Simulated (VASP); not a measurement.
# YHg: single point with PBEsol

The system is YHg.

```
Y Hg
1.0
     3.70224    0.00000    0.00000
     0.00000    3.70224    0.00000
     0.00000    0.00000    3.70224
Y Hg
1 1
Direct
  0.50000 0.50000 0.50000
  0.00000 0.00000 0.00000
```

This cell differs from its parent crystal: volume scaled by 1.03.

```yaml
Program: VASP 6.6.1
Task: single point
Functional: PBEsol
Potentials_or_basis: VASP PAW PBE potentials, release 64 (Y_sv, Hg)
Cutoff: 520 eV
k_mesh: 12 × 12 × 12
Occupations: gaussian, width 0.1 eV
Spin: no spin polarisation
```

```json
{
  "Pressure": "-2.1 GPa"
}
```

Levels at points of the mesh, in eV from the Fermi level:
```csv
k point,band 9,band 10,band 11,band 12,band 13,band 14,band 15,band 16
"(0.00, 0.00, 0.00)",-7.11,-7.11,0.25,0.25,3.74,3.74,3.74,4.40
"(0.50, 0.00, 0.00)",-7.05,-4.97,-3.61,0.03,1.04,1.04,3.52,4.70
"(0.50, 0.50, 0.00)",-6.72,-4.51,-0.55,-0.55,0.49,2.81,2.81,4.67
"(0.50, 0.50, 0.50)",-6.70,-1.95,-1.95,-1.95,-1.94,4.80,4.80,5.29
```

Run time: 46 s on 1 thread of Intel(R) Xeon(R) 6975P-C (Granite Rapids), with other jobs on the host, peak memory 0.23 GiB.

Caveat: the PAW data sets were made with another functional, which shifts forces and pressure a little; spin-orbit coupling is left out, which moves the levels of the heavy elements.
